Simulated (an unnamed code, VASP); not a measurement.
# Cross-check of Cu2O (Cuprite) between VASP and the unnamed code, part 3 of 3

One calculation is typed for both programs; each brings its own data sets. How far apart do they land? The cell is taken from a series of runs on this material, whose earlier steps may have relaxed, scaled, displaced or heated it; both programs get it as it stands.

VASP 6.6.1 and the unnamed code.

So far: Set-up; VASP: zone-centre phonons, PBE.

**3. The unnamed code: zone-centre phonons, PBE**

Level of this step: the unnamed code beside VASP: Kohn-Sham DFT, plane waves, PBE (unnamed code).

The unnamed code runs on its default PAW (the set named soft_2) files.

The same cell, functional and mesh now go to the unnamed code, which takes its cutoff from its data sets.

Contents of input.yaml:

```yaml
crystal:
  lattice:
    - [4.2982976415, 0.0, 0.0]
    - [0.0, 4.2982976415, 0.0]
    - [0.0, 0.0, 4.2982976415]
  atoms:
    - { symbol: Cu, position: [0.25, 0.25, 0.25] }
    - { symbol: Cu, position: [0.25, 0.75, 0.75] }
    - { symbol: Cu, position: [0.75, 0.75, 0.25] }
    - { symbol: Cu, position: [0.75, 0.25, 0.75] }
    - { symbol: O, position: [0.0, 0.0, 0.0] }
    - { symbol: O, position: [0.5, 0.5, 0.5] }
kpoints:
  mp_grid: { grid: [8, 8, 8] }
hamiltonian:
  xc: pbe
scf:
  occupations: { method: fixed }
output:
  eigenvalues: true
phonons:
  method: dfpt
  dielectric: true
  rigid_motions: translations
```

On the command line:

```console
dft run input.yaml --threads 4 --pin off --max-ram 16384MiB --backend cpu --events-out ev --progress --plain --runs-dir out
```

Numbers of over 12 decimals in the logs are rounded to 6 here.

Output:

```text
Engine: dft, aarch64-unknown-linux-gnu
Pseudopotentials: kind: paw
Pseudopotential: Cu, paw, valence charge 19, recommended cutoff 420 eV (normal), Cu.paw
Pseudopotential: O, paw, valence charge 6, recommended cutoff 420 eV (normal), O.paw
Functional definition: PBE
  parameter kappa = 0.804
  parameter beta = 0.066725
  exchange = pbe_x(kappa = kappa, mu = beta*pi^2/3)
  correlation = pbe_c(beta = beta)
Crystal: 6 atoms, lattice volume = 79.413 Å³
Basis set: ecut = 420 eV, 1551 PW (Γ), exchange–correlation on 60×60×60 points (8 copies of the dense FFT grid, shifted against one another)
Bands: 53, of which v1, the nominal top of the filled ones, is band 44 counted from 1 (43 counted from 0)
Symmetry: 48 space group operations
k-points: 150 of 512 (irreducible under 2 space group operations, time reversal used)
Non-local potential: Cu, projectors of the file, l = 0: 3, l = 1: 2, l = 2: 3, l = 3: 1
Non-local potential: O, projectors of the file, l = 0: 2, l = 1: 2, l = 2: 1
PAW form: soft (Blöchl's): semilocal exchange-correlation on the pseudo side does not see the compensation charge
PAW one-centre angular grid: Cu, 590 points (default); XC on 64 Gauss nodes
PAW one-centre angular grid: O, 110 points (default); XC on 64 Gauss nodes
Initial density: superposition of atomic densities (neutral atoms: chi_scale 0, normalization atom), corrected by the library's trained network
Initial wavefunctions: pseudopotential atomic-orbital guess
Functional: x = pbe(κ = 0.804, μ = 0.219515), c = pbe(β = 0.066725)
SCF iter   1: F=—  HF=-27632.991060 eV  |F-HF|=—  |Δ(HF+E_count)|=         —  Δρ=1.69e-3  dr2=1.11e-3  ethr=1.77e-3  ⟨swp⟩=4.8  Hψ=25758  notcnv=0  defer=967
preconditioner: auto → Resta (q_TF=auto, 2.775 Å⁻¹)  ε∞=11.1  [insulator: Δε(μ)=0.478 eV  Ē_g=9.832 eV  n_scr=26 (ndim 8)  ℏωp=31.2 eV  f_vac=0.024  ε∞_Penn≈11.1]
SCF iter   2: F=—  HF=-27632.991516 eV  |F-HF|=—  |Δ(HF+E_count)|=   4.55e-4  Δρ=6.90e-4  dr2=2.07e-4  ethr=1.26e-6  ⟨swp⟩=3.0  Hψ=14976  notcnv=0  defer=1035
SCF iter   3: F=—  HF=-27632.991681 eV  |F-HF|=—  |Δ(HF+E_count)|=   1.66e-4  Δρ=8.28e-4  dr2=3.16e-4  ethr=2.35e-7  ⟨swp⟩=2.0  Hψ=14404  notcnv=0  defer=1026
SCF iter   4: F=—  HF=-27632.991689 eV  |F-HF|=—  |Δ(HF+E_count)|=   7.82e-6  Δρ=1.54e-4  dr2=1.37e-5  ethr=2.35e-7  ⟨swp⟩=2.0  Hψ=10626  notcnv=0  defer=572
SCF iter   5: F=—  HF=-27632.991695 eV  |F-HF|=—  |Δ(HF+E_count)|=   5.97e-6  Δρ=1.09e-4  dr2=8.26e-6  ethr=1.56e-8  ⟨swp⟩=2.0  Hψ=11700  notcnv=0  defer=450
SCF iter   6: F=—  HF=-27632.991687 eV  |F-HF|=—  |Δ(HF+E_count)|=   8.28e-6  Δρ=4.73e-5  dr2=1.13e-6  ethr=9.39e-9  ⟨swp⟩=2.0  Hψ=11439  notcnv=0  defer=450
SCF iter   7: F=—  HF=-27632.991692 eV  |F-HF|=—  |Δ(HF+E_count)|=   5.17e-6  Δρ=1.86e-5  dr2=1.36e-7  ethr=1.29e-9  ⟨swp⟩=2.0  Hψ=11700  notcnv=0  defer=450
SCF iter   8: F=—  HF=-27632.991692 eV  |F-HF|=—  |Δ(HF+E_count)|=   9.10e-8  Δρ=9.93e-6  dr2=4.11e-8  ethr=1.54e-10  ⟨swp⟩=2.0  Hψ=10835  notcnv=0  defer=450
SCF iter   9: F=—  HF=-27632.991692 eV  |F-HF|=—  |Δ(HF+E_count)|=   3.98e-9  Δρ=2.31e-6  dr2=2.58e-9  ethr=4.67e-11  ⟨swp⟩=2.2  Hψ=11165  notcnv=0  defer=450
SCF iter  10: F=-27632.991692 eV  HF=-27632.991692 eV  |F-HF|=0.00e0  |Δ(HF+E_count)|=  3.27e-11  Δρ=2.76e-7  dr2=5.93e-11  ethr=1.00e-12  ⟨swp⟩=10.0  Hψ=47775  notcnv=0
SCF 1 converged in 10 iterations: F = -27632.991692 eV  dr2 = 5.93e-11
  greatest PAW one-centre occupation: 1.000 electrons in one spin orbital (limit 2), on the Cu atom at site 2 (counted from 0), in its partial waves of l = 0
DFPT response loops at Γ: preconditioner auto → Resta (q_TF=auto, 2.775 Å⁻¹)  ε∞=11.2 (no band partly filled); β = 1.00, the filter's whole step (`scf.mixing.beta` (0.50) is not read by the response loops at its default; to damp them type it under 1.00, their step now; it binds the ground state too); Broyden in place of MSR1
── the response to a field inside a basis, on 10×10×10 k-points: an SCF that follows is theirs, and a resumed run solves both again ──
Bands: 45, of which v1, the nominal top of the filled ones, is band 44 counted from 1 (43 counted from 0)
k-points: 35
Initial density: handed on by an earlier stage of this run
Initial wavefunctions: pseudopotential atomic-orbital guess (no wavefunctions were taken with the density)
Eigensolver: Dense (35 Hₖ)
SCF iter   1: F=—  HF=-27632.894260 eV  |F-HF|=—  |Δ(HF+E_count)|=         —  Δρ=3.85e-4  dr2=3.33e-5  ethr=1.00e-1
preconditioner: auto → Resta (q_TF=auto, 2.775 Å⁻¹)  ε∞=29.5  [insulator: Δε(μ)=0.511 eV  Ē_g=5.843 eV  n_scr=26 (ndim 8)  ℏωp=31.2 eV  f_vac=0.024  ε∞_Penn≈29.5]
SCF iter   2: F=—  HF=-27632.894275 eV  |F-HF|=—  |Δ(HF+E_count)|=   1.50e-5  Δρ=3.64e-4  dr2=5.75e-5  ethr=3.78e-8
SCF iter   3: F=—  HF=-27632.894280 eV  |F-HF|=—  |Δ(HF+E_count)|=   5.31e-6  Δρ=1.86e-4  dr2=1.16e-5  ethr=3.78e-8
SCF iter   4: F=—  HF=-27632.894274 eV  |F-HF|=—  |Δ(HF+E_count)|=   5.95e-6  Δρ=3.88e-5  dr2=5.89e-7  ethr=1.32e-8
SCF iter   5: F=—  HF=-27632.894274 eV  |F-HF|=—  |Δ(HF+E_count)|=   2.88e-7  Δρ=2.76e-5  dr2=4.14e-7  ethr=6.69e-10
SCF iter   6: F=-27632.894274 eV  HF=-27632.894274 eV  |F-HF|=1.13e-8  |Δ(HF+E_count)|=   1.73e-7  Δρ=9.71e-6  dr2=6.59e-8  ethr=4.70e-10
SCF 1 converged in 6 iterations: F = -27632.894274 eV  dr2 = 6.59e-8
  greatest PAW one-centre occupation: 1.000 electrons in one spin orbital (limit 2), on the Cu atom at site 3 (counted from 0), in its partial waves of l = 0
DFPT response loops at Γ: preconditioner auto → Resta (q_TF=auto, 2.775 Å⁻¹)  ε∞=10.8 (no band partly filled); β = 1.00, the filter's whole step (`scf.mixing.beta` (0.50) is not read by the response loops at its default; to damp them type it under 1.00, their step now; it binds the ground state too); Broyden in place of MSR1
WARN: field response: ε∞ stands inside a basis, on 10×10×10 points; the force constants stand on the 8×8×8 k-mesh, whose period is 10.10 times the interband length at k = (0.0000, 0.0000, 0.0000), direct gap 0.476 eV, under 14: take them and everything formed from them as unconverged, and compare with a denser kpoints.mp_grid
SCF converged after 10 iterations
Free energy (F): -27632.991692 eV
Harris-Foulkes:  -27632.991692 eV  (|F-HF|=0.00e0)
Internal energy: -27632.991692 eV  (E = F + TS)
E sigma→0 (E₀):  -27632.991692 eV
Fermi energy:    10.535001 eV
--- Per-component energies (eV) ---
  E_band       = -1861.966034
  E_kinetic    = 1543.063886
  E_local      = -19926.392004  (includes V_loc(G=0)·N_el)
  E_nonlocal   = 1677.258232
  E_hartree    = 8694.751927
  E_xc         = -497.797267
  E_vxc        = -639.825890  (∫ρ·V_xc dr)
  E_paw        = -6982.772114  (= ΣΔE_a)
  E_vpaw       = -1905.578628  (= ΣTr[D̂ρ^β])
  E_aug_tail   = 0.005532  (compensation charges beyond the density's cutoff)
  E_ewald      = -12141.109884
  E_smearing   = -0.000000  (= −TS)
  E_closure    = -0.000000  (closes the sum)
  Σ components = -27632.991692   (vs F -27632.991692, Δ=0.00e0)
--- Band table (eV; the first three rows and the last of 150) ---
  k-point 0: bands = [... 40 lower, 9.0422, 10.5350, 10.5350, 10.5350, 11.0107, 11.8405, 11.8405, 18.2849, ... 5 higher]
  k-point 1: bands = [... 40 lower, 9.0275, 9.9889, 10.4978, 10.4978, 11.1460, 12.0845, 12.4203, 17.9716, ... 5 higher]
  k-point 2: bands = [... 40 lower, 9.0468, 9.2409, 10.3916, 10.3916, 11.5326, 12.7274, 13.1074, 17.4645, ... 5 higher]
  k-point 149: bands = [... 40 lower, 9.5744, 9.9883, 9.9883, 9.9883, 13.0015, 13.0015, 13.0015, 15.3156, ... 5 higher]
--- Phonons (Γ-DFPT): 2 representative perturbations + reference, on 150 of 512 k-points (Σ response iterations 8) ---
  k mesh reduced under 2 symmetry operations, with k and −k counted as one. Each operation leaves every solved perturbation unchanged. A smaller set is not considered because the run solves the response to a homogeneous field
  ASR residual: 6.913e-5 → 0.000e0 eV/Å²; symmetrization residual: 1.414e-6 eV/Å²
  ASR residual per site (eV/Å²): 6.45e-5 6.45e-5 6.45e-5 6.45e-5 6.91e-5 6.91e-5
  Γ frequencies (cm⁻¹): 0.00 0.00 0.00 71.41 71.41 71.41 85.83 85.83 146.24 146.24 146.24 336.66 496.17 496.17 496.17 608.19 608.19 608.19
  ε∞ (high-frequency dielectric tensor):
        8.927716     0.000000    -0.000000
        0.000000     8.927716     0.000000
       -0.000000     0.000000     8.927716
  ε⁰ (static dielectric tensor: ions relaxed, cell fixed):
        9.749021     0.000000    -0.000000
        0.000000     9.749021     0.000000
       -0.000000     0.000000     9.749021
  ε⁰ − ε∞ (ionic part):
        0.821305     0.000000    -0.000000
        0.000000     0.821305     0.000000
       -0.000000     0.000000     0.821305
  softest optical mode at Γ: 71.41 cm⁻¹; the repairs (sum rule, projections) moved no ω² at Γ by more than (1.27 cm⁻¹)²
  Born effective charges Z* (e; rows j = field, columns β = displacement):
    site 0:
         0.81438    0.42618    0.42618
         0.42618    0.81438    0.42618
         0.42618    0.42618    0.81438
    site 1:
         0.81438   -0.42618   -0.42618
        -0.42618    0.81438    0.42618
        -0.42618    0.42618    0.81438
    site 2:
         0.81438    0.42618   -0.42618
         0.42618    0.81438   -0.42618
        -0.42618   -0.42618    0.81438
    site 3:
         0.81438   -0.42618    0.42618
        -0.42618    0.81438   -0.42618
         0.42618   -0.42618    0.81438
    site 4:
        -1.62877    0.00000   -0.00000
         0.00000   -1.62877    0.00000
         0.00000    0.00000   -1.62877
    site 5:
[...]
Z* charge neutrality: 2.943e-3 e pre-enforcement
  solved inside a basis spanned on kpoints, on 10×10×10 k-points transformed towards the longest dipole: ε∞ is read to err by 2.8e-2, Z* by 2.1e-2 e (field_mesh: kpoints solves on kpoints); Z* is corrected for what the basis lacks
  optical modes at Γ without the LO–TO term, one row a degenerate level:
      ω (cm⁻¹)  modes    IR ((D/Å)²/amu)
[...]
optical modes at Γ + LO–TO along q̂ = [1.0000, 0.0000, 0.0000]:
      ω (cm⁻¹)  modes    IR ((D/Å)²/amu)
[...]
optical modes at Γ + LO–TO along q̂ = [0.0000, 1.0000, 0.0000]:
      ω (cm⁻¹)  modes    IR ((D/Å)²/amu)
[...]
optical modes at Γ + LO–TO along q̂ = [0.0000, 0.0000, 1.0000]:
      ω (cm⁻¹)  modes    IR ((D/Å)²/amu)
         71.41      3             0.0000
         85.83      2             0.0000
        146.24      2             0.2663
        147.50      1             0.1146
        336.66      1             0.0000
        496.17      3             0.0000
        608.19      2            18.0171
        630.10      1             9.0271
```

The job ended after 1.7 min (4 threads of Arm Neoverse V2, shared host; peak memory 2.5 GiB).

**4. Differences**

Known differences besides the potentials themselves: fixed occupations in the unnamed code, narrow Gaussian smearing in VASP; VASP's response is taken on the typed mesh, the unnamed code refines its own for the field response alone; the data sets hold 88 valence electrons in the unnamed code (on its default PAW (the set named soft_2) files) and 56 in VASP; the cutoff is 420 eV in the unnamed code and 600 eV in VASP. Total energies have different zeros and are not compared.

Both answers:

```
                                     quantity  unnamed  VASP  difference
                                        ε∞ xx    8.93   8.87     +0.64 %
                                        ε∞ yy    8.93   8.87     +0.64 %
                                        ε∞ zz    8.93   8.87     +0.64 %
Born charge of Cu1 (mean of the diagonal) (e)    0.81   0.82       -0.01
 Born charge of O5 (mean of the diagonal) (e)   -1.63  -1.65       +0.02
                   optical mode 1 to 3 (cm⁻¹)    71.4   69.7     +2.49 %
                   optical mode 4 to 5 (cm⁻¹)    85.8   84.6     +1.48 %
                   optical mode 6 to 8 (cm⁻¹)   146.2  144.5     +1.21 %
                        optical mode 9 (cm⁻¹)   336.7  342.4     -1.68 %
                 optical mode 10 to 12 (cm⁻¹)   496.2  503.2     -1.40 %
                 optical mode 13 to 15 (cm⁻¹)   608.2  616.8     -1.40 %
```

Modes are paired by rising frequency, not by their patterns, so a pair may set unlike modes beside each other; they are those without the splitting of longitudinal modes.

**5. Results**

```yaml
r_m_s_difference_of_the_optical_zone_centre_modes_each_program_s_sorted_by_frequency_zone_centre_phonons_pbe: 5.3 cm⁻¹
difference_in_optical_mode_1_to_3_zone_centre_phonons_pbe: +2.5 %
```

In words: The r.m.s. difference of the optical zone-centre modes, each program's sorted by frequency is 5.3 cm⁻¹ (zone-centre phonons, PBE). The data sets hold unlike numbers of valence electrons (88 in the unnamed code and 56 in VASP), so part of the differences may come from the potentials. Among the rows given in per cent, the largest difference of the zone-centre phonons, PBE pair is in optical mode 1 to 3, +2.5 %. How closely two codes agree says nothing of how well the functional describes the real material.

[Lines on the potential files, build, host, timing and source positions are cut from VASP's logs without a mark.]

[Logs are printed without paths, hosts, clocks, repeated set-up lines and the standing remarks that a program may print on its own settings, such as how far it seeks lower states.]

[Hosts, paths, dates, database ids (printed as entryN), source tags and the programs' standing remarks are cut or masked in the printed files.]

[VASP runs that did not converge can be left out without a line of their own.]
